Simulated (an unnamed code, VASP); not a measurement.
# Cross-check of MoSe2 between VASP and the unnamed code, part 2 of 2

One calculation is typed for both programs; each brings its own data sets. How far apart do they land? Of the first pair: The structure shown is the start of the unnamed-code relaxation below; VASP solves that cell, so the two are compared at the walk's first step.

VASP 6.6.1 and the unnamed code.

So far: The starting structure; the unnamed code: relaxation, PBE; VASP: single point, PBE, start cell, pair 1.

### Step 3. VASP: single point, PBE, start cell, pair 1 (continued)

Level of this step: PBE, no spin polarisation; plane waves and PAW (Se, Mo_sv) (VASP).

Numbers of over 12 decimals in the logs are rounded to 6 here.

OUTCAR, selected parts (step 3):

```text
ion  position               nearest neighbor table
   1  0.333  0.667  0.688-   5 2.49   5 2.49   5 2.49
   2  0.333  0.667  0.563-   5 2.49   5 2.49   5 2.49
   3  0.667  0.333  0.437-   6 2.49   6 2.49   6 2.49
   4  0.667  0.333  0.312-   6 2.49   6 2.49   6 2.49
   5  0.667  0.333  0.626-   2 2.49   2 2.49   1 2.49   1 2.49   2 2.49   1 2.49
   6  0.333  0.667  0.374-   3 2.49   3 2.49   4 2.49   4 2.49   3 2.49   4 2.49

  LATTYP: Found a hexagonal cell.
 ALAT       =     3.2880000000
 C/A-ratio  =     7.8086982968

 Subroutine GETGRP returns: Found 12 space group operations
 (whereof 12 operations were pure point group operations)

The static configuration has the point symmetry D_3d.

 Found     19 irreducible k-points:

   k-points           NKPTS =     19   k-points in BZ     NKDIM =     19   number of bands    NBANDS=     32

   dimension x,y,z NGX =    24 NGY =   24 NGZ =  168
   dimension x,y,z NGXF=    48 NGYF=   48 NGZF=  336

   ENCUT  =  400.0 eV  29.40 Ry    5.42 a.u.   5.36  5.36 41.87*2*pi/ulx,y,z

   NELECT =      52.0000    total number of electrons

 k-points in reciprocal lattice and weights: Automatic mesh
   0.00000000  0.00000000  0.00000000       0.007
   0.08333333  0.00000000  0.00000000       0.042
   0.16666667  0.00000000  0.00000000       0.042
   0.25000000  0.00000000  0.00000000       0.042
   0.33333333  0.00000000  0.00000000       0.042
   0.41666667  0.00000000  0.00000000       0.042
   0.50000000  0.00000000  0.00000000       0.021
   0.08333333  0.08333333  0.00000000       0.042
   0.16666667  0.08333333  0.00000000       0.083
[...]
0.33333333  0.25000000  0.00000000       0.083
   0.33333333  0.33333333  0.00000000       0.014

 average (electrostatic) potential at core
       1 -57.7175       2 -57.7319       3 -57.7319       4 -57.7175       5 -81.1176
       6 -81.1176

 E-fermi :   1.2558

 k-point     1 :       0.0000    0.0000    0.0000
  band No.  band energies     occupation
    ...
     22      -0.9463      2.00000
     23      -0.9463      2.00000
     24      -0.8235      2.00000
     25       0.0722      2.00000
     26       0.7317      2.00000
     27       3.3210      0.00000
     28       3.3210      0.00000
     29       3.3494      0.00000
     30       3.3494      0.00000
     31       3.6516      0.00000
    ...

 k-point     2 :       0.0833    0.0000    0.0000
  band No.  band energies     occupation
    ...
     22      -1.1052      2.00000
     23      -0.8234      2.00000
     24      -0.4429      2.00000
     25       0.0589      2.00000
     26       0.6150      2.00000
     27       3.0779      0.00000
     28       3.0849      0.00000
     29       3.2721      0.00000
     30       3.3450      0.00000
     31       3.4353      0.00000
    ...

 k-point     3 :       0.1667    0.0000    0.0000
  band No.  band energies     occupation
    ...
     22      -1.4830      2.00000
     23      -0.7969      2.00000
     24      -0.3764      2.00000
     25      -0.0755      2.00000
     26       0.1912      2.00000
     27       2.5658      0.00000
     28       2.7452      0.00000
     29       2.7928      0.00000
     30       3.0916      0.00000
     31       3.0987      0.00000
    ...

  Total        4.5362850      4.5362865      8.2824266     -0.0000000     -0.0000000      0.0000000
  in kB       30.2347332     30.2347432     55.2030918     -0.0000000     -0.0000000      0.0000000
  external PRESSURE =      38.5575227 kB  Pullay stress =       0.0000000 kB

  energy-cutoff  :      400.00
  volume of cell :      240.38
      direct lattice vectors                 reciprocal lattice vectors
     3.288000000  0.000000000  0.000000000     0.304136253  0.175593118  0.000000000
    -1.644000000  2.847492000  0.000000000     0.000000000  0.351186237  0.000000000
     0.000000000  0.000000000 25.675000000     0.000000000  0.000000000  0.038948393

 POSITION                                       TOTAL-FORCE (eV/Angst)
 -----------------------------------------------------------------------------------
     -0.00000      1.89833     17.67500         0.000000     -0.000000      1.238576
     -0.00000      1.89833     14.45000         0.000000      0.000000     -1.150193
      1.64400      0.94916     11.22500        -0.000000     -0.000000      1.150193
      1.64400      0.94916      8.00000         0.000000      0.000000     -1.238576
      1.64400      0.94916     16.06250         0.000000     -0.000000      0.039057
     -0.00000      1.89833      9.61250        -0.000000      0.000000     -0.039057
 -----------------------------------------------------------------------------------
    total drift:                                0.000000      0.000000     -0.000000

  FREE ENERGIE OF THE ION-ELECTRON SYSTEM (eV)
  ---------------------------------------------------
  free  energy   TOTEN  =       -39.7553296608 eV

  energy  without entropy=      -39.7553296608  energy(sigma->0) =      -39.75532966

 total charge
# of ion       s       p       d       tot
------------------------------------------
    1        1.477   2.358   0.069   3.905
    2        1.479   2.357   0.071   3.906
    3        1.479   2.357   0.071   3.906
    4        1.477   2.358   0.069   3.905
    5        2.285   6.203   4.015  12.503
    6        2.285   6.203   4.015  12.503
--------------------------------------------------
tot         10.483  21.836   8.311  40.629

[... 3 further parts left out ...]
```

### Step 4. Side by side

Known differences besides the potentials themselves: the data sets hold 92 valence electrons in the unnamed code (on its default PAW (the set named soft_2) files) and 52 in VASP; the cutoff is 420 eV in the unnamed code and 400 eV in VASP. Total energies have different zeros and are not compared.

Forces (eV/Å; atoms numbered as in POSCAR):

```csv
atom,"unnamed code x, y, z","VASP x, y, z"
Se1,"0.000, 0.000, 1.193","0.000, 0.000, 1.239"
Se2,"0.000, 0.000, -1.105","0.000, 0.000, -1.150"
Se3,"0.000, 0.000, 1.105","0.000, 0.000, 1.150"
Se4,"0.000, 0.000, -1.193","0.000, 0.000, -1.239"
Mo5,"0.000, 0.000, 0.039","0.000, 0.000, 0.039"
Mo6,"0.000, 0.000, -0.039","0.000, 0.000, -0.039"
```

The forces differ by 21 meV/Å r.m.s., which is 3.8 % of the r.m.s. force of 0.564 eV/Å (both taken over all components). Where the cell holds vacuum, a pressure given here is an average over it and none of the material.

### Step 5. The unnamed code: relaxation, PBE

This run makes the geometry at which the two programs are then compared.

The structure compared here is the end of the unnamed-code relaxation.

This is the run of step 2 again, met here at its other cell.

### Step 6. VASP: single point, PBE, cell relaxed in part, pair 2

The same cell, functional, mesh and smearing now go to VASP, with its own data sets.

Input file INCAR:

```
SYSTEM = MoSe2
PREC = Accurate
ENCUT = 500
EDIFF = 1E-06
NELM = 120
ISMEAR = -1
SIGMA = 0.02
LREAL = .FALSE.
ALGO = Normal
GGA = PE
NBANDS = 32
LASPH = .TRUE.
LORBIT = 11
LWAVE = .FALSE.
LCHARG = .FALSE.
ISIF = 2
GGA_COMPAT = .FALSE.
EFERMI = MIDGAP
KPAR = 2
```

Input file POSCAR:

```
MoSe2
1.0
    3.3202648956      0.0000000000      0.0000000000
   -1.6601324478      2.8754337469      0.0000000000
    0.0000000000      0.0000000000     25.6750000000
Se Mo
4 2
Direct
    0.3333333333      0.6666666667      0.7123054532
    0.3333333333      0.6666666667      0.5823060556
    0.6666666667      0.3333333333      0.4176939444
    0.6666666667      0.3333333333      0.2876945468
    0.6666666667      0.3333333333      0.6473106426
    0.3333333333      0.6666666667      0.3526893574
```

Input file KPOINTS:

```
Automatic mesh
0
Gamma
12 12 1
0 0 0
```

PAW data sets: Se and Mo_sv (PBE family, release 64).

Run with:

```console
> mpirun -np 2 vasp_std
```

The log of the run:

```text
[... set-up lines as in an earlier step ...]
 entering main loop
       N       E                     dE             d eps       ncg     rms          rms(c)
DAV:   1     0.401619242163E+03    0.40162E+03   -0.27024E+04  1544   0.134E+03
DAV:   2    -0.137421387030E+02   -0.41536E+03   -0.40662E+03  1568   0.312E+02
DAV:   3    -0.412569729521E+02   -0.27515E+02   -0.27221E+02  1528   0.710E+01
DAV:   4    -0.420510702023E+02   -0.79410E+00   -0.78900E+00  1632   0.118E+01
[...]
DAV:  21    -0.399817436833E+02   -0.10488E-04   -0.79834E-07   952   0.178E-03    0.323E-04
DAV:  22    -0.399817452745E+02   -0.15913E-05   -0.98271E-08   824   0.720E-04    0.267E-04
DAV:  23    -0.399817459835E+02   -0.70898E-06   -0.73377E-08   760   0.514E-04
   1 F= -.39981746E+02 E0= -.39981746E+02  d E =-.145469E-16
```

Parts of OUTCAR (step 6):

```text
  Total        0.1532127      0.1532127      0.2166596      0.0000000      0.0000000     -0.0000000
  in kB        1.0014261      1.0014261      1.4161265      0.0000000      0.0000000     -0.0000000
  external PRESSURE =       1.1396596 kB  Pullay stress =       0.0000000 kB

 POSITION                                       TOTAL-FORCE (eV/Angst)
 -----------------------------------------------------------------------------------
     -0.00000      1.91696     18.28844        -0.000000      0.000000      0.033738
     -0.00000      1.91696     14.95071         0.000000     -0.000000     -0.033803
      1.66013      0.95848     10.72429         0.000000      0.000000      0.033803
      1.66013      0.95848      7.38656         0.000000     -0.000000     -0.033738
      1.66013      0.95848     16.61970         0.000000     -0.000000      0.000250
     -0.00000      1.91696      9.05530        -0.000000      0.000000     -0.000250
 -----------------------------------------------------------------------------------
    total drift:                               -0.000000      0.000000     -0.000000

  FREE ENERGIE OF THE ION-ELECTRON SYSTEM (eV)
  ---------------------------------------------------
  free  energy   TOTEN  =       -39.9817459835 eV

  energy  without entropy=      -39.9817459835  energy(sigma->0) =      -39.98174598

[... 1 part as in an earlier step ...]

[... 2 further parts left out ...]
[key lines of the parts left out:]
E-fermi :   1.0262
```

### Step 7. Comparison

What differs besides the data sets and the points named for the pairs above, as far as they apply: the data sets hold 92 valence electrons in the unnamed code (on its default PAW (the set named soft_2) files) and 52 in VASP; the cutoff is 420 eV in the unnamed code and 500 eV in VASP; the unnamed code's pressure holds a Pulay correction, VASP's none. Total energies have different zeros and are not compared.

Compared:

```csv
quantity,unnamed code,VASP,difference
pressure (GPa),0.00,0.11,-0.11
gap on the k mesh (eV),1.439,1.439,0.000
```

The largest component of a force difference here is 34 meV/Å. A gap on the mesh is an upper bound, since the band edges may lie between its points. Where the cell holds vacuum, a pressure given here is an average over it and none of the material.

### Step 8. What came out

| Property | Result |
| --- | --- |
| r.m.s. force difference (single point, PBE, start cell, pair 1) | 3.8 % of the r.m.s. force |
| r.m.s. force difference (single point, PBE, cell relaxed in part, pair 2) | 16 meV/Å |

In words: The r.m.s. force difference is 16 meV/Å (single point, PBE, cell relaxed in part, pair 2), beyond the 12 meV/Å picked in this series as the mark of a large difference. The data sets hold unlike numbers of valence electrons (92 in the unnamed code and 52 in VASP), so part of the differences may come from the potentials. What causes the difference of the single point, PBE, start cell, pair 1 pair stays open here. What causes the difference of the single point, PBE, cell relaxed in part, pair 2 pair stays open here. How closely two codes agree says nothing of how well the functional describes the real material.

[Lines on the potential files, build, host, timing and source positions are cut from VASP's logs without a mark.]

[Logs are printed without paths, hosts, clocks, repeated set-up lines and the standing remarks that a program may print on its own settings, such as how far it seeks lower states.]

[Hosts, paths, dates, database ids (printed as entryN), source tags and the programs' standing remarks are cut or masked in the printed files.]

[VASP runs that did not converge can be left out without a line of their own.]
